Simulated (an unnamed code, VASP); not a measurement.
# Cross-check of Li2CO3 (liquid Li2CO3 at 1100 K) between VASP and the unnamed code

Aim: how closely do two programs agree when they are given the same cell, functional and k mesh? The cell is taken from a series of runs on this material, whose earlier steps may have relaxed, scaled, displaced or heated it; both programs get it as it stands.

Calculated with the unnamed code; plane waves, with VASP 6.6.1 beside it; single point at r2SCAN.

**1. Set-up**

The cell holds 114 atoms: 19 C, 57 O and 38 Li. Cell: a = 10.916 Å, b = 10.916 Å, c = 10.916 Å, α = 90.0°, β = 90.0°, γ = 90.0°. As first built, before any earlier steps moved the atoms (in the runner's words): 38 Li+, 19 CO3 2- placed at random, at 1.79 g/cm^3; overlaps pushed apart, then 10 ps at 1500 K with harmonic planar carbonate ions with charges +1 on C and -1 on O; Joung-Cheatham ions (J. Phys. Chem. B 112, 9020 (2008)); charges of ions scaled by 0.8. Snapshot after 20 ps at 1100 K and fixed volume.

**2. The unnamed code: single point, r2SCAN**

The unnamed code runs on its default PAW (the set named soft_2) files.

With cell and atoms fixed, the geometry can't cause a difference; cores, projectors, grids and the points listed under the comparison can.

input.yaml

```yaml
crystal:
  lattice:
    - [10.9164, 0.0, 0.0]
    - [0.0, 10.9164, 0.0]
    - [0.0, 0.0, 10.9164]
  atoms:
    - { symbol: C, position: [0.89497, 0.72218, 0.837] }
    - { symbol: O, position: [0.95071, 0.68244, 0.74195] }
    - { symbol: O, position: [0.85196, 0.81765, 0.83497] }
    - { symbol: O, position: [0.83931, 0.65342, 0.90593] }
    - { symbol: C, position: [0.97156, 0.10052, 0.70965] }
    - { symbol: O, position: [0.97993, 0.1642, 0.61143] }
    - { symbol: O, position: [0.87416, 0.11484, 0.76424] }
    - { symbol: O, position: [0.0635, 0.03486, 0.73938] }
    - { symbol: C, position: [0.23655, 0.72223, 0.92366] }
    - { symbol: O, position: [0.34756, 0.74314, 0.94996] }
    - { symbol: O, position: [0.18821, 0.62255, 0.90726] }
    - { symbol: O, position: [0.18266, 0.82182, 0.89784] }
    - { symbol: C, position: [0.406, 0.89295, 0.28666] }
    - { symbol: O, position: [0.46416, 0.88871, 0.39221] }
    - { symbol: O, position: [0.40669, 0.97822, 0.21885] }
    - { symbol: O, position: [0.3346, 0.79725, 0.25614] }
    - { symbol: C, position: [0.18602, 0.68827, 0.53814] }
    - { symbol: O, position: [0.09903, 0.69634, 0.45679] }
    - { symbol: O, position: [0.19258, 0.76002, 0.62798] }
    - { symbol: O, position: [0.28525, 0.66635, 0.49242] }
    - { symbol: C, position: [0.01002, 0.64162, 0.17766] }
    - { symbol: O, position: [0.12034, 0.64709, 0.1861] }
    - { symbol: O, position: [0.9795, 0.53173, 0.16474] }
    - { symbol: O, position: [0.93253, 0.72992, 0.1706] }
    - { symbol: C, position: [0.08616, 0.0015, 0.13312] }
    - { symbol: O, position: [0.18192, 0.0511, 0.07956] }
    - { symbol: O, position: [0.97689, 0.02612, 0.07632] }
    - { symbol: O, position: [0.07378, 0.01966, 0.24788] }
    - { symbol: C, position: [0.40907, 0.37581, 0.03243] }
    - { symbol: O, position: [0.3882, 0.35575, 0.92383] }
[... 78 atom lines left out ...]
    - { symbol: Li, position: [0.02514, 0.53591, 0.36362] }
    - { symbol: Li, position: [0.69274, 0.36421, 0.37445] }
    - { symbol: Li, position: [0.36018, 0.81988, 0.56853] }
    - { symbol: Li, position: [0.60477, 0.34859, 0.06734] }
    - { symbol: Li, position: [0.10186, 0.30972, 0.59143] }
    - { symbol: Li, position: [0.621, 0.4382, 0.6317] }
kpoints:
  mp_grid: { grid: [1, 1, 1] }
hamiltonian:
  xc: r2scan
scf:
  occupations: { method: fermi_dirac, width: 0.025 }
output:
  forces: true
  stress: true
```

Run with:

```bash
dft run input.yaml --threads 4 --pin off --max-ram 8192MiB --backend cpu --events-out ev --progress --plain --runs-dir out
```

Numbers of over 12 decimals in the logs are rounded to 6 here.

What it wrote:

```text
Engine: dft, aarch64-unknown-linux-gnu
Pseudopotentials: kind: paw
Pseudopotential: C, paw, valence charge 4, recommended cutoff 500 eV (meta_gga), C.paw
Pseudopotential: O, paw, valence charge 6, recommended cutoff 500 eV (meta_gga), O.paw
Pseudopotential: Li, paw, valence charge 3, recommended cutoff 500 eV (meta_gga), Li.paw
Functional definition: r2SCAN
  parameter k0 = 0.174
  parameter k1 = 0.065
  parameter a1 = 4.9479
  exchange = r2scan_x(k0 = k0, k1 = k1, a1 = a1)
  correlation = r2scan_c
Crystal: 114 atoms, lattice volume = 1300.883 Å³
Basis set: ecut = 500 eV, 33059 PW (Γ), exchange–correlation on 320×320×320 points (64 copies of the dense FFT grid, shifted against one another)
Bands: 380, of which v1, the nominal top of the filled ones, is band 266 counted from 1 (265 counted from 0)
Symmetry: 1 space group operations
Space group: P1 (ITA 1), of the structure as read, at distance tolerance 1.1e-4 Å
k-points: 1
Non-local potential: C, projectors of the file, l = 0: 2, l = 1: 2, l = 2: 1
Non-local potential: O, projectors of the file, l = 0: 2, l = 1: 2, l = 2: 1
Non-local potential: Li, projectors of the file, l = 0: 3, l = 1: 2, l = 2: 1
PAW form: soft (Blöchl's): semilocal exchange-correlation on the pseudo side does not see the compensation charge
PAW frozen core: C, regenerated for the run's functional (the file was generated under x = pbe(κ = 0.804, μ = 0.219515), c = pbe(β = 0.066725))
PAW frozen core: O, regenerated for the run's functional (the file was generated under x = pbe(κ = 0.804, μ = 0.219515), c = pbe(β = 0.066725))
PAW one-centre angular grid: C, 302 points (default); XC on 239 of its mesh's 2573 points in the sphere
PAW one-centre angular grid: O, 302 points (default); XC on 160 Gauss nodes
PAW one-centre angular grid: Li, 302 points (default); XC on 327 of its mesh's 2665 points in the sphere
Initial density: superposition of atomic densities (neutral atoms: chi_scale 0, normalization atom), corrected by the library's trained network
Initial wavefunctions: pseudopotential atomic-orbital guess
Functional: x = r2scan, c = r2scan; τ floored in thin density (d = 2e-4 eV/Å³)
SCF iter   1: F=—  HF=-45027.068610 eV  |F-HF|=—  |Δ(HF+E_count)|=         —  Δρ=9.78e-3  dr2=1.28e0  dr2_τ=1.18e1  ethr=1.77e-3  ⟨swp⟩=6.0  Hψ=1617  notcnv=0  defer=56
preconditioner: auto → Resta (q_TF=auto, 2.351 Å⁻¹)  ε∞=2.7  [insulator: Δε(μ)=2.514 eV  Ē_g=16.027 eV  σ=0.025 eV  W_gap=1.00  n_scr=256 (ndim 8)  ℏωp=21.0 eV  f_vac=0.163  D(μ)=0.00/eV (n_scr^D=0)  ε∞_Penn≈2.7]
SCF iter   2: F=—  HF=-45029.012651 eV  |F-HF|=—  |Δ(HF+E_count)|=    1.94e0  Δρ=4.63e-3  dr2=1.62e-1  dr2_τ=3.97e-2  ethr=2.41e-4  ⟨swp⟩=2.0  Hψ=669  notcnv=0  defer=110
SCF iter   3: F=—  HF=-45028.989389 eV  |F-HF|=—  |Δ(HF+E_count)|=   2.33e-2  Δρ=1.70e-3  dr2=3.89e-2  dr2_τ=2.67e-3  ethr=3.04e-5  ⟨swp⟩=2.0  Hψ=443  notcnv=0  defer=38
automatic band count: iteration 3 solves 308 bands in place of 380: the levels show a gap, and the empty bands left out lie too high to hold charge; the band table lists the bands solved (type scf.n_extra_bands for more)
SCF iter   4: F=—  HF=-45028.983400 eV  |F-HF|=—  |Δ(HF+E_count)|=   5.99e-3  Δρ=5.12e-4  dr2=4.10e-3  dr2_τ=5.02e-4  ethr=7.31e-6  ⟨swp⟩=2.0  Hψ=454  notcnv=0  defer=38
SCF iter   5: F=—  HF=-45028.983614 eV  |F-HF|=—  |Δ(HF+E_count)|=   2.14e-4  Δρ=2.74e-4  dr2=9.16e-4  dr2_τ=1.18e-4  ethr=7.70e-7  ⟨swp⟩=2.0  Hψ=575  notcnv=0  defer=38
SCF iter   6: F=—  HF=-45028.983683 eV  |F-HF|=—  |Δ(HF+E_count)|=   6.86e-5  Δρ=9.29e-5  dr2=1.10e-4  dr2_τ=1.23e-5  ethr=1.72e-7  ⟨swp⟩=2.0  Hψ=487  notcnv=0  defer=38
SCF iter   7: F=—  HF=-45028.983736 eV  |F-HF|=—  |Δ(HF+E_count)|=   5.27e-5  Δρ=3.63e-5  dr2=1.48e-5  dr2_τ=2.00e-6  ethr=2.07e-8  ⟨swp⟩=2.0  Hψ=533  notcnv=0  defer=38
SCF iter   8: F=—  HF=-45028.983795 eV  |F-HF|=—  |Δ(HF+E_count)|=   5.98e-5  Δρ=1.23e-5  dr2=2.29e-6  dr2_τ=2.58e-7  ethr=2.78e-9  ⟨swp⟩=2.0  Hψ=497  notcnv=0  defer=38
SCF iter   9: F=—  HF=-45028.983797 eV  |F-HF|=—  |Δ(HF+E_count)|=   1.76e-6  Δρ=5.05e-6  dr2=3.77e-7  dr2_τ=3.77e-8  ethr=4.30e-10  ⟨swp⟩=2.0  Hψ=483  notcnv=0  defer=38
SCF iter  10: F=—  HF=-45028.983797 eV  |F-HF|=—  |Δ(HF+E_count)|=   3.03e-7  Δρ=3.35e-6  dr2=1.33e-7  dr2_τ=1.81e-8  ethr=1.88e-11  ⟨swp⟩=4.0  Hψ=1028  notcnv=0
SCF iter  11: F=-45028.983797 eV  HF=-45028.983797 eV  |F-HF|=1.12e-8  |Δ(HF+E_count)|=   2.45e-8  Δρ=7.43e-7  dr2=8.25e-9  dr2_τ=7.82e-10  ethr=1.88e-11  ⟨swp⟩=4.0  Hψ=977  notcnv=0
SCF 1 converged in 11 iterations: F = -45028.983797 eV  dr2 = 8.25e-9
  greatest PAW one-centre occupation: 0.999 electrons in one spin orbital (limit 2), on the Li atom at site 111 (counted from 0), in its partial waves of l = 0
SCF converged after 11 iterations
Free energy (F): -45028.983797 eV
Harris-Foulkes:  -45028.983797 eV  (|F-HF|=1.12e-8)
Internal energy: -45028.983797 eV  (E = F + TS)
E sigma→0 (E₀):  -45028.983797 eV
Fermi energy:    3.375503 eV
--- Per-component energies (eV) ---
  E_band       = -6401.225514
  E_kinetic    = 12723.093314
  E_local      = -39807.731712  (includes V_loc(G=0)·N_el)
  E_nonlocal   = 1983.778724
  E_hartree    = 14467.927241
  E_xc         = -5473.365097
  E_vxc        = -7873.088354  (∫ρ·V_xc dr)
  E_paw        = -11903.709666  (= ΣΔE_a)
  E_vpaw       = -2890.348604  (= ΣTr[D̂ρ^β])
  E_aug_tail   = 0.056633  (compensation charges beyond the density's cutoff)
  E_vtau       = 527.163037  (kinetic-family band-sum trace: ∫τ·v_τ [+ j·A + Jᵃ·Aᵃ] dr)
  E_ewald      = -17016.741902
  E_core_change = -2.291333  (= ΣΔE_core)
  E_smearing   = -0.000000  (= −TS)
  E_closure    = -0.000000  (closes the sum)
  Σ components = -45028.983797   (vs F -45028.983797, Δ=0.00e0)
--- Forces (eV/Å), atoms counted from 1 ---
  atom   1  C      0.84411427    -6.22294876    -4.92282948
  atom   2  O      2.51706877    -1.19260635    -0.82240821
  atom   3  O     -2.30847670    14.16006843    -0.05213391
  atom   4  O     -1.31174323    -6.43010317     5.74196007
  atom   5  C      3.34683966    -0.30223891    -2.49452276
  atom   6  O      1.72443499     0.92464576    -1.97805116
  atom   7  O     -3.65897330    -0.14933082     3.50320849
  atom   8  O     -0.27525902    -1.05655052     1.12382030
  atom   9  C      0.06837364     2.99547053    -1.64604054
  atom  10  O      3.26243693    -1.49299448     1.61883921
  atom  11  O     -0.66685604    -3.37284699     0.60923668
  atom  12  O     -2.38989889     1.67235800    -0.02962860
  atom  13  C     -0.84032710    -7.06225328     5.28637950
  atom  14  O     -0.12330715     0.54959561    -1.12984026
  atom  15  O      0.37460583     5.81680697    -3.48980216
  atom  16  O      1.06930754     0.54648452    -0.63603016
  atom  17  C     -2.46586612     5.14797974    -3.40757422
  atom  18  O     -2.35681280    -1.58759998     0.26565261
  atom  19  O     -1.37839275     1.04372230     3.96709600
  atom  20  O      6.66225998    -4.39204616    -1.53374853
  atom  21  C     -1.58623044     0.19829339    -1.69079592
  atom  22  O      5.24476960     3.90002409     1.22344160
  atom  23  O     -4.18420110    -3.85458380    -0.32451211
  atom  24  O     -0.54009509     0.80895329     0.76533177
[...]
atom 107  Li    -0.38975923     0.38638539     0.14196551
  atom 108  Li    -0.36852214     1.11514828    -0.09621261
  atom 109  Li     0.27754788     0.04771700     1.39578448
  atom 110  Li    -0.20183685    -0.33444532     0.24252214
  atom 111  Li     0.51089135    -0.16178882    -0.23254856
  atom 112  Li     0.66255664     0.42953700     1.26727265
  atom 113  Li    -0.15643892     1.24423916    -0.30525384
  atom 114  Li     1.02197825    -0.08523364    -0.42791885
  max |Σ_I F_I| component: 3.11e-4 eV/Å
--- Stress (GPa, compression-positive) ---
        3.304282      -2.604598      -0.896284
       -2.604601       3.859595      -2.029225
       -0.896284      -2.029223       7.522237
  P = ⅓ Tr σ = 4.8954 GPa (48.954 kbar)
```

Elapsed: 44 s, on 4 threads of Arm Neoverse V1, shared host; peak memory 3.3 GiB.

The run ends at a pressure of 4.90 GPa, with forces up to 14 eV/Å.

**3. VASP: single point, r2SCAN**

The same cell, functional, mesh and smearing now go to VASP, with its own data sets and cutoff.

Lines of VASP's logs that name or quote its potential files are left out.

INCAR

```
SYSTEM = Li2CO3
PREC = Accurate
ENCUT = 650
EDIFF = 1E-05
NELM = 100
ISMEAR = -1
SIGMA = 0.025
LREAL = Auto
ALGO = Normal
METAGGA = R2SCAN
LASPH = .TRUE.
NBANDS = 345
LORBIT = 11
LWAVE = .FALSE.
LCHARG = .FALSE.
ISIF = 2
```

POSCAR

```
Li2CO3
1.0
   10.9164000000      0.0000000000      0.0000000000
    0.0000000000     10.9164000000      0.0000000000
    0.0000000000      0.0000000000     10.9164000000
C O Li
19 57 38
Direct
    0.8949700000      0.7221800000      0.8370000000
    0.9715600000      0.1005200000      0.7096500000
    0.2365500000      0.7222300000      0.9236600000
    0.4060000000      0.8929500000      0.2866600000
    0.1860200000      0.6882700000      0.5381400000
    0.0100200000      0.6416200000      0.1776600000
    0.0861600000      0.0015000000      0.1331200000
    0.4090700000      0.3758100000      0.0324300000
    0.5815600000      0.6692800000      0.6818700000
    0.4382200000      0.2571500000      0.5245000000
    0.6860600000      0.3451700000      0.8891300000
    0.6185100000      0.8864200000      0.0841700000
    0.8836500000      0.4275700000      0.5150800000
    0.1869500000      0.3553800000      0.3164000000
    0.7781500000      0.1938600000      0.2836900000
    0.0533600000      0.3589500000      0.8807600000
    0.3836500000      0.0562700000      0.7580500000
    0.8464500000      0.8566600000      0.4275600000
    0.5952800000      0.5335400000      0.3091400000
    0.9507100000      0.6824400000      0.7419500000
    0.8519600000      0.8176500000      0.8349700000
    0.8393100000      0.6534200000      0.9059300000
    0.9799300000      0.1642000000      0.6114300000
    0.8741600000      0.1148400000      0.7642400000
    0.0635000000      0.0348600000      0.7393800000
    0.3475600000      0.7431400000      0.9499600000
    0.1882100000      0.6225500000      0.9072600000
    0.1826600000      0.8218200000      0.8978400000
    0.4641600000      0.8887100000      0.3922100000
    0.4066900000      0.9782200000      0.2188500000
[... 78 atom lines left out ...]
    0.0251400000      0.5359100000      0.3636200000
    0.6927400000      0.3642100000      0.3744500000
    0.3601800000      0.8198800000      0.5685300000
    0.6047700000      0.3485900000      0.0673400000
    0.1018600000      0.3097200000      0.5914300000
    0.6210000000      0.4382000000      0.6317000000
```

KPOINTS

```
Automatic mesh
0
Gamma
1 1 1
0 0 0
```

PAW data sets: C, O and Li_sv (PBE family, release 64).

Run with:

```bash
export OMP_NUM_THREADS=5
mpirun -np 1 vasp_gam
```

What it wrote:

```text
[banner, memory and clock lines left out]
running    1 mpi-ranks, on    1 nodes
[...]
Offloading initialized ...    1 GPUs detected
[...]
|                                                                             |
|               ----> ADVICE to this user running VASP <----                  |
|                                                                             |
|     You enforced a specific xc type in the INCAR file but a different       |
|     [... a line on the potential file left out ...]
|     I HOPE YOU KNOW WHAT YOU ARE DOING!                                     |
|                                                                             |

 LDA part: xc-table for (None), standard interpolation
 POSCAR, INCAR and KPOINTS ok, starting setup
[...]
entering main loop
       N       E                     dE             d eps       ncg     rms          rms(c)
DAV:   1     0.710526098011E+04    0.71053E+04   -0.33965E+05   690   0.203E+03
DAV:   2    -0.187356025681E+03   -0.72926E+04   -0.68420E+04   794   0.530E+02
DAV:   3    -0.961977577919E+03   -0.77462E+03   -0.76568E+03   867   0.176E+02
DAV:   4    -0.103062627958E+04   -0.68649E+02   -0.68137E+02  1132   0.432E+01
[...]
DAV:  17    -0.811071489321E+03    0.78431E-04   -0.25517E-04   972   0.377E-02    0.129E-02
DAV:  18    -0.811071462694E+03    0.26627E-04   -0.29946E-05   652   0.139E-02    0.747E-03
DAV:  19    -0.811071472627E+03   -0.99330E-05   -0.14938E-05   564   0.112E-02
   1 F= -.81107147E+03 E0= -.81107147E+03  d E =-.238965E-11
```

OUTCAR, selected parts (step 3):

```text
  FREE ENERGIE OF THE ION-ELECTRON SYSTEM (eV)
  ---------------------------------------------------
  free  energy   TOTEN  =      -811.0714726271 eV

  energy  without entropy=     -811.0714726271  energy(sigma->0) =     -811.07147263
```

The run ends at a pressure of 5.42 GPa, with forces up to 15 eV/Å.

**4. Differences**

Known differences besides the potentials themselves: VASP keeps PBE cores, the unnamed code makes them for the functional; the cutoff is 500 eV in the unnamed code and 650 eV in VASP (PREC = Accurate, projectors in real space). Total energies have different zeros and are not compared.

Compared:

| quantity | unnamed code | VASP | difference |
| --- | --- | --- | --- |
| pressure (GPa) | 4.90 | 5.42 | -0.53 |
| gap on the k mesh (eV) | 1.625 | 1.607 | +0.018 |

Forces on 7 of the 114 atoms, those with the largest forces and the largest differences (eV/Å; atoms numbered as in POSCAR):

| atom | unnamed code x, y, z | VASP x, y, z |
| --- | --- | --- |
| C4 | -0.840, -7.062, 5.286 | -0.805, -7.344, 5.519 |
| C19 | -5.494, -3.240, 6.921 | -5.862, -3.359, 7.038 |
| O21 | -2.308, 14.160, -0.052 | -2.682, 15.036, -0.084 |
| O22 | -1.312, -6.430, 5.742 | -1.551, -6.770, 6.034 |
| O58 | -3.959, 3.185, -8.822 | -4.211, 3.417, -9.457 |
| O63 | 7.239, -9.474, 1.860 | 7.890, -9.845, 1.975 |
| O76 | 5.582, 0.936, -9.184 | 6.052, 1.007, -9.784 |

The forces differ by 204 meV/Å r.m.s., which is 7.7 % of the r.m.s. force of 2.65 eV/Å (both taken over all components). A gap on the mesh is an upper bound, since the band edges may lie between its points.

**5. What came out**

| Quantity | Value |
| --- | --- |
| r.m.s. force difference (single point, r2SCAN) | 7.7 % of the r.m.s. force |
| difference in pressure (single point, r2SCAN) | -0.53 GPa |

What this shows: The r.m.s. force difference is 7.7 % of the r.m.s. force (single point, r2SCAN), beyond the 3 % picked in this series as the mark of a large difference. What causes the difference of the single point, r2SCAN pair stays open here. Such differences can come from data sets, numerical settings and the points named under the comparisons, not from the functional's error against experiment.

[Lines on the potential files, build, host, timing and source positions are cut from VASP's logs without a mark.]

[Logs are printed without paths, hosts, clocks, repeated set-up lines and the standing remarks that a program may print on its own settings, such as how far it seeks lower states.]

[Hosts, paths, dates, database ids (printed as entryN), source tags and the programs' standing remarks are cut or masked in the printed files.]
